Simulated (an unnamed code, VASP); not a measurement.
## MgTe in two plane-wave programs

Aim: how closely do two programs agree when they are given the same cell, functional and k mesh? The cell is taken from a series of runs on this material, whose earlier steps may have relaxed, scaled, displaced or heated it; both programs get it as it stands.

Main program and level: unnamed code; plane waves, with VASP 6.6.1 beside it; PBE.

### 1. Starting point

The structure is tetragonal, space group I-4m2 (No. 119). The conventional cell has a = 4.571 Å, b = 4.571 Å, c = 6.335 Å, α = 90.00°, β = 90.00°, γ = 90.00°. Te has 4 Mg at 2.78 Å nearest. Mg has 4 Te at 2.78 Å nearest. Farther neighbours and most contacts between anions are not listed.

As a file:

```cif
data_structure
_symmetry_space_group_name_H-M 'I-4m2'
_symmetry_Int_Tables_number 119
_cell_length_a 4.5707
_cell_length_b 4.5707
_cell_length_c 6.3347
_cell_angle_alpha 90.000
_cell_angle_beta 90.000
_cell_angle_gamma 90.000
_cell_volume 132.34
loop_
_atom_site_label
_atom_site_type_symbol
_atom_site_symmetry_multiplicity
_atom_site_Wyckoff_symbol
_atom_site_fract_x
_atom_site_fract_y
_atom_site_fract_z
_atom_site_occupancy
Te1 Te 2 c 0.00000 0.50000 0.25000 1
Mg1 Mg 2 a 0.00000 0.00000 0.00000 1
```

### 2. The unnamed code: single point, PBE

The unnamed code runs on its default PAW (the set named soft_2) files.

A single point takes one fixed geometry, so differences don't come from the geometry; what else differs is listed under the comparison.

input.yaml reads:

```yaml
crystal:
  lattice:
    - [0.0, 3.2319988239, 3.1673588474]
    - [3.2319988239, 0.0, 3.1673588474]
    - [3.2319988239, 3.2319988239, 0.0]
  atoms:
    - { symbol: Te, position: [0.25, 0.25, 0.25] }
    - { symbol: Mg, position: [0.0, 0.0, 0.0] }
kpoints:
  mp_grid: { grid: [7, 7, 7] }
scf:
  occupations: { method: fixed }
hamiltonian:
  xc: pbe
  pseudopotentials: { kind: paw }
output:
  optics:
    e_range: [0, 14]
    de: 0.05
    sigma: 0.1
    nscf_kmesh: { grid: [6, 6, 6] }
    bands: { spectra_wanted_up_to: 14 }
```

On the command line:

```console
> dft run input.yaml --threads 4 --pin off --max-ram 8192MiB --backend cpu --events-out ev --progress --plain --runs-dir out
```

Numbers of over 12 decimals in the logs are rounded to 6 here.

The program printed:

```text
Engine: dft, x86_64-unknown-linux-gnu
Pseudopotentials: kind: paw
Pseudopotential: Te, paw, valence charge 16, recommended cutoff 420 eV (normal), Te.paw
Pseudopotential: Mg, paw, valence charge 10, recommended cutoff 420 eV (normal), Mg.paw
Functional definition: PBE
  parameter kappa = 0.804
  parameter beta = 0.066725
  exchange = pbe_x(kappa = kappa, mu = beta*pi^2/3)
  correlation = pbe_c(beta = beta)
Crystal: 2 atoms, lattice volume = 66.171 Å³
Basis set: ecut = 420 eV, 1307 PW (Γ)
Bands: 17, of which v1, the nominal top of the filled ones, is band 13 counted from 1 (12 counted from 0)
Symmetry: 8 space group operations
Space group: I-4m2 (ITA 119), of the structure as read, at distance tolerance 4.0e-5 Å
k-points: 40 of 343 (time reversal used)
Non-local potential: Te, projectors of the file, l = 0: 2, l = 1: 2, l = 2: 2, l = 3: 2
Non-local potential: Mg, projectors of the file, l = 0: 3, l = 1: 2, l = 2: 1
PAW form: soft (Blöchl's): semilocal exchange-correlation on the pseudo side does not see the compensation charge
PAW one-centre angular grid: Te, 590 points (default); XC on 64 Gauss nodes
PAW one-centre angular grid: Mg, 110 points (default); XC on 64 Gauss nodes
Initial density: superposition of atomic densities (neutral atoms: chi_scale 0, normalization atom), corrected by the library's trained network
Initial wavefunctions: pseudopotential atomic-orbital guess
Functional: x = pbe(κ = 0.804, μ = 0.219515), c = pbe(β = 0.066725)
SCF iter   1: F=—  HF=-8905.511404 eV  |F-HF|=—  |Δ(HF+E_count)|=         —  Δρ=8.44e-4  dr2=8.49e-4  ethr=1.77e-3  ⟨swp⟩=5.0  Hψ=3075  notcnv=0  defer=78
preconditioner: auto → none  [insulator: Δε(μ)=2.462 eV  Ē_g=9.217 eV  n_scr=14 (ndim 8)  ℏωp=12.9 eV  f_vac=0.106  ε∞_Penn≈3.0]
SCF iter   2: F=—  HF=-8905.509849 eV  |F-HF|=—  |Δ(HF+E_count)|=   1.55e-3  Δρ=3.46e-4  dr2=8.03e-5  ethr=3.26e-6  ⟨swp⟩=2.6  Hψ=1585  notcnv=0  defer=79
SCF iter   3: F=—  HF=-8905.509848 eV  |F-HF|=—  |Δ(HF+E_count)|=   1.43e-6  Δρ=1.02e-4  dr2=4.95e-6  ethr=3.09e-7  ⟨swp⟩=2.0  Hψ=1218  notcnv=0  defer=79
SCF iter   4: F=—  HF=-8905.509848 eV  |F-HF|=—  |Δ(HF+E_count)|=   6.53e-7  Δρ=4.28e-5  dr2=8.70e-7  ethr=1.90e-8  ⟨swp⟩=2.0  Hψ=1040  notcnv=0  defer=54
SCF iter   5: F=—  HF=-8905.509850 eV  |F-HF|=—  |Δ(HF+E_count)|=   1.64e-6  Δρ=8.29e-6  dr2=3.98e-8  ethr=3.35e-9  ⟨swp⟩=2.0  Hψ=840  notcnv=0  defer=3
SCF iter   6: F=—  HF=-8905.509850 eV  |F-HF|=—  |Δ(HF+E_count)|=   5.14e-8  Δρ=9.70e-7  dr2=4.77e-10  ethr=1.53e-10  ⟨swp⟩=2.9  Hψ=1198  notcnv=0  defer=3
SCF iter   7: F=-8905.509850 eV  HF=-8905.509850 eV  |F-HF|=0.00e0  |Δ(HF+E_count)|=   1.41e-9  Δρ=1.36e-7  dr2=8.68e-12  ethr=1.00e-12  ⟨swp⟩=5.0  Hψ=3333  notcnv=0
SCF 1 converged in 7 iterations: F = -8905.509850 eV  dr2 = 8.68e-12
  greatest PAW one-centre occupation: 1.000 electrons in one spin orbital (limit 2), on the Mg atom at site 1 (counted from 0), in its partial waves of l = 0
NSCF: frozen V_eff on 30 k-points
NSCF: frozen V_eff on 1 k-points
[...]
output.optics: what the bands over the 33 summed would add to eps1, eps2 and the energy-loss function is held between a lower and an upper bound (8 Lanczos steps). eps1, eps2 and their loss function (loss_summed_bands) are given on every row as the summed bands alone make them. Along an axis, on a row where the two bounds hold the loss function to about 1 % of the greater of itself and 0.5 % of |1/eps|, its cell (loss_completed) is given, with the completed eps1 and eps2 that it is formed of (a cell that is left empty reads nan in the table and null in the record). The two bounds hold it so along every axis on all 281 rows up to 14.000 eV. [rest of the remark cut]
SCF converged after 7 iterations
Free energy (F): -8905.509850 eV
Harris-Foulkes:  -8905.509850 eV  (|F-HF|=0.00e0)
Internal energy: -8905.509850 eV  (E = F + TS)
E sigma→0 (E₀):  -8905.509850 eV
Fermi energy:    4.531090 eV
--- Per-component energies (eV) ---
  E_band       = -663.160569
  E_kinetic    = 256.695316
  E_local      = -3287.296792  (includes V_loc(G=0)·N_el)
  E_nonlocal   = -214.073653
  E_hartree    = 1566.484799
  E_xc         = -153.416677
  E_vxc        = -141.749780  (∫ρ·V_xc dr)
  E_paw        = -4955.723261  (= ΣΔE_a)
  E_vpaw       = -409.705090  (= ΣTr[D̂ρ^β])
  E_aug_tail   = -0.000197  (compensation charges beyond the density's cutoff)
  E_ewald      = -2118.179385
  E_smearing   = -0.000000  (= −TS)
  E_closure    = 0.000000  (closes the sum)
  Σ components = -8905.509850   (vs F -8905.509850, Δ=0.00e0)
--- Band table (eV; the first three rows and the last of 40) ---
  k-point 0: bands = [... 9 lower, -5.7569, 4.4769, 4.4769, 4.5311, 7.0038, 9.9958, 9.9958, 10.0034]
  k-point 1: bands = [... 9 lower, -5.6563, 3.5321, 4.3774, 4.4286, 7.7614, 9.9708, 10.1989, 10.2246]
  k-point 2: bands = [... 9 lower, -5.4075, 2.1796, 4.1782, 4.2579, 7.9826, 10.2420, 10.3502, 11.0286]
  k-point 39: bands = [... 9 lower, -4.9143, 1.5464, 2.8754, 3.3073, 7.5771, 8.5422, 13.3686, 13.4554]
```

Wall time 24 s (4 threads of AMD EPYC (Zen 3), shared host); peak memory 0.72 GiB.

### 3. VASP: single point, PBE

The same cell, functional and mesh now go to VASP, with its own data sets.

Lines of VASP's logs that name or quote its potential files are left out.

INCAR reads:

```
SYSTEM = MgTe
PREC = Accurate
ENCUT = 520
EDIFF = 1E-6
ISMEAR = 0
SIGMA = 0.01
LREAL = .FALSE.
LASPH = .TRUE.
NELM = 80
ALGO = Normal
ISIF = 2
LWAVE = .FALSE.
LCHARG = .FALSE.
GGA = PE
NBANDS = 11
```

POSCAR reads:

```
MgTe
1.0
    0.0000000000      3.2319988239      3.1673588474
    3.2319988239      0.0000000000      3.1673588474
    3.2319988239      3.2319988239      0.0000000000
Te Mg
1 1
Direct
    0.2500000000      0.2500000000      0.2500000000
    0.0000000000      0.0000000000      0.0000000000
```

KPOINTS reads:

```
regular mesh
0
G
  7 7 7
  0 0 0
```

PAW data sets: Te and Mg (PBE family, release 64).

On the command line:

```console
> mpirun -np 1 vasp_std > vasp.out
```

The program printed:

```text
[banner, memory and clock lines left out]
POSCAR found type information on POSCAR TeMg
 POSCAR found :  2 types and       2 ions
 LDA part: xc-table for (Slater+PW92), standard interpolation
 POSCAR, INCAR and KPOINTS ok, starting setup
 FFT: planning ... GRIDC
 FFT: planning ... GRID_SOFT
 FFT: planning ... GRID
 WAVECAR not read
 entering main loop
N       E                     dE             d eps       ncg     rms          rms(c)
DAV:   1     0.219785880354E+02    0.21979E+02   -0.28961E+03   880   0.541E+02
DAV:   2    -0.501859926843E+01   -0.26997E+02   -0.25856E+02  1064   0.780E+01
DAV:   3    -0.655587804443E+01   -0.15373E+01   -0.15344E+01  1097   0.211E+01
DAV:   4    -0.657917960384E+01   -0.23302E-01   -0.23300E-01  1066   0.311E+00
DAV:   5    -0.657974264094E+01   -0.56304E-03   -0.56303E-03  1108   0.458E-01    0.289E+00
DAV:   6    -0.641124178289E+01    0.16850E+00   -0.29802E-01   937   0.188E+00    0.189E+00
DAV:   7    -0.638695331464E+01    0.24288E-01   -0.19546E-01  1023   0.163E+00    0.963E-01
DAV:   8    -0.639037756179E+01   -0.34242E-02   -0.11408E-02   946   0.507E-01    0.202E-01
DAV:   9    -0.639026815095E+01    0.10941E-03   -0.44498E-04  1021   0.107E-01    0.859E-02
DAV:  10    -0.639041628091E+01   -0.14813E-03   -0.29312E-04   976   0.801E-02    0.452E-02
DAV:  11    -0.639040652277E+01    0.97581E-05   -0.31683E-05  1029   0.202E-02    0.594E-03
DAV:  12    -0.639040816916E+01   -0.16464E-05   -0.57026E-06   994   0.104E-02    0.705E-03
DAV:  13    -0.639040827778E+01   -0.10862E-06   -0.66197E-07   723   0.348E-03
   1 F= -.63904083E+01 E0= -.63904083E+01  d E =-.501000E-58
```

Hardware: 1 MPI rank of an x86-64 processor (model not recorded), shared host.

Parts of OUTCAR (step 3):

```text
 ion  position               nearest neighbor table
   1  0.250  0.250  0.250-   2 2.78   2 2.78   2 2.78   2 2.78
   2  0.000  0.000  0.000-   1 2.78   1 2.78   1 2.78   1 2.78

----------------------------------------------------------------------------------------

  volume of cell :      66.1713

  direct lattice vectors                    reciprocal lattice vectors
     0.000000000  3.231998824  3.167358847    -0.154703027  0.154703027  0.157860231
     3.231998824  0.000000000  3.167358847     0.154703027 -0.154703027  0.157860231
     3.231998824  3.231998824  0.000000000     0.154703027  0.154703027 -0.157860231

 Following reciprocal coordinates:
            Coordinates               Weight
  0.000000  0.000000  0.000000      1.000000
  0.142857  0.000000  0.000000      8.000000
  0.285714  0.000000  0.000000      8.000000
  0.428571  0.000000  0.000000      8.000000
  0.142857  0.142857  0.000000      2.000000
  0.285714  0.142857  0.000000      8.000000
  0.428571  0.142857  0.000000      8.000000
 -0.428571  0.142857  0.000000      8.000000
 -0.285714  0.142857  0.000000      8.000000
 -0.142857  0.142857  0.000000      4.000000
  0.285714  0.285714  0.000000      2.000000
  0.428571  0.285714  0.000000      8.000000
 -0.428571  0.285714  0.000000      8.000000
 -0.285714  0.285714  0.000000      4.000000
  0.428571  0.428571  0.000000      2.000000
 -0.428571  0.428571  0.000000      4.000000
  0.142857  0.000000  0.142857      4.000000
  0.285714 -0.000000  0.142857     16.000000
  0.428571  0.000000  0.142857     16.000000
 -0.428571  0.000000  0.142857     16.000000
 -0.285714 -0.000000  0.142857     16.000000
 -0.142857  0.000000  0.142857      8.000000
  0.428571  0.285714  0.142857      8.000000
 -0.428571  0.285714  0.142857     16.000000
 [... further k-points ...]
   k-points           NKPTS =     40   k-points in BZ     NKDIM =     40   number of bands    NBANDS=     11
   number of dos      NEDOS =    301   number of ions     NIONS =      2
[...]
k-point     8 :      -0.4286    0.1429    0.0000
  band No.  band energies     occupation
      1      -7.5666      2.00000
      2      -1.1232      2.00000
      3       0.9968      2.00000
      4       1.4198      2.00000
      5       5.8746      0.00000
      6       7.2222      0.00000
      7       7.9364      0.00000
      8       9.6677      0.00000
      9      11.1934      0.00000
     10      11.4941      0.00000
     11      12.1909      0.00000

 k-point     9 :      -0.2857    0.1429    0.0000
  band No.  band energies     occupation
      1      -7.7309      2.00000
      2      -0.5976      2.00000
      3       1.0307      2.00000
      4       1.6452      2.00000
      5       6.0993      0.00000
      6       7.4474      0.00000
      7       7.9432      0.00000
      8       8.5914      0.00000
      9       9.7646      0.00000
     10      11.6169      0.00000
     11      12.5210      0.00000

 k-point    10 :      -0.1429    0.1429    0.0000
  band No.  band energies     occupation
      1      -7.9804      2.00000
      2       0.3434      2.00000
      3       1.4127      2.00000
      4       1.8718      2.00000
      5       6.0012      0.00000
      6       7.2955      0.00000
      7       7.8420      0.00000
      8       8.0960      0.00000
      9       9.2353      0.00000
     10      10.5360      0.00000
     11      12.4407      0.00000

 [... further k-points ...]

------------------------ aborting loop because EDIFF is reached ----------------------------------------

  FORCE on cell =-STRESS in cart. coord.  units (eV):
  Direction    XX          YY          ZZ          XY          YZ          ZX
  --------------------------------------------------------------------------------------
  augment   -26.01365   -26.01365   -26.03088    -0.00000    -0.00000    -0.00000
  -------------------------------------------------------------------------------------
  Total        0.5833964      0.5833964      0.6924035      0.0000000      0.0000000      0.0000000
  in kB       14.1255279     14.1255279     16.7648705      0.0000000      0.0000000      0.0000000
  external PRESSURE =      15.0053088 kB  Pullay stress =       0.0000000 kB

 VOLUME and BASIS-vectors are now :
 -----------------------------------------------------------------------------
  energy-cutoff  :      520.00
  volume of cell :       66.17
      direct lattice vectors                 reciprocal lattice vectors
     0.000000000  3.231998824  3.167358847    -0.154703027  0.154703027  0.157860231
     3.231998824  0.000000000  3.167358847     0.154703027 -0.154703027  0.157860231
     3.231998824  3.231998824  0.000000000     0.154703027  0.154703027 -0.157860231

 POSITION                                       TOTAL-FORCE (eV/Angst)
 -----------------------------------------------------------------------------------
      1.61600      1.61600      1.58368        -0.000000      0.000000      0.000000
      0.00000      0.00000      0.00000         0.000000     -0.000000     -0.000000
 -----------------------------------------------------------------------------------
    total drift:                                0.000000      0.000000     -0.000000

  FREE ENERGIE OF THE ION-ELECTRON SYSTEM (eV)
  ---------------------------------------------------
  free  energy   TOTEN  =        -6.3904082778 eV

  energy  without entropy=       -6.3904082778  energy(sigma->0) =       -6.39040828

[... 14 further parts left out ...]
```

The run ends at a pressure of 1.50 GPa.

### 4. Differences

Known differences besides the potentials themselves: fixed occupations in the unnamed code, narrow Gaussian smearing in VASP; the data sets hold 26 valence electrons in the unnamed code (on its default PAW (the set named soft_2) files) and 8 in VASP; the cutoff is 420 eV in the unnamed code and 520 eV in VASP. Total energies have different zeros and are not compared.

The two programs side by side:

| quantity | unnamed code | VASP | difference |
| --- | --- | --- | --- |
| gap on the k mesh (eV) | 2.473 | 2.464 | +0.009 |

A gap on the mesh is an upper bound, since the band edges may lie between its points.

### 5. Summary of results

| Property | Result |
| --- | --- |
| difference in gap on the k mesh (single point, PBE) | 0.0091 eV |

In words: The difference in gap on the k mesh is 0.0091 eV (single point, PBE), within the 0.08 eV picked in this series as the mark of a large difference. The data sets hold unlike numbers of valence electrons (26 in the unnamed code and 8 in VASP), so part of the differences may come from the potentials. Such differences can come from data sets, numerical settings and the points named under the comparisons, not from the functional's error against experiment.

[Lines on the potential files, build, host, timing and source positions are cut from VASP's logs without a mark.]

[Logs are printed without paths, hosts, clocks, repeated set-up lines and the standing remarks that a program may print on its own settings, such as how far it seeks lower states.]

[Hosts, paths, dates, database ids (printed as entryN), source tags and the programs' standing remarks are cut or masked in the printed files.]

[VASP runs that did not converge can be left out without a line of their own.]
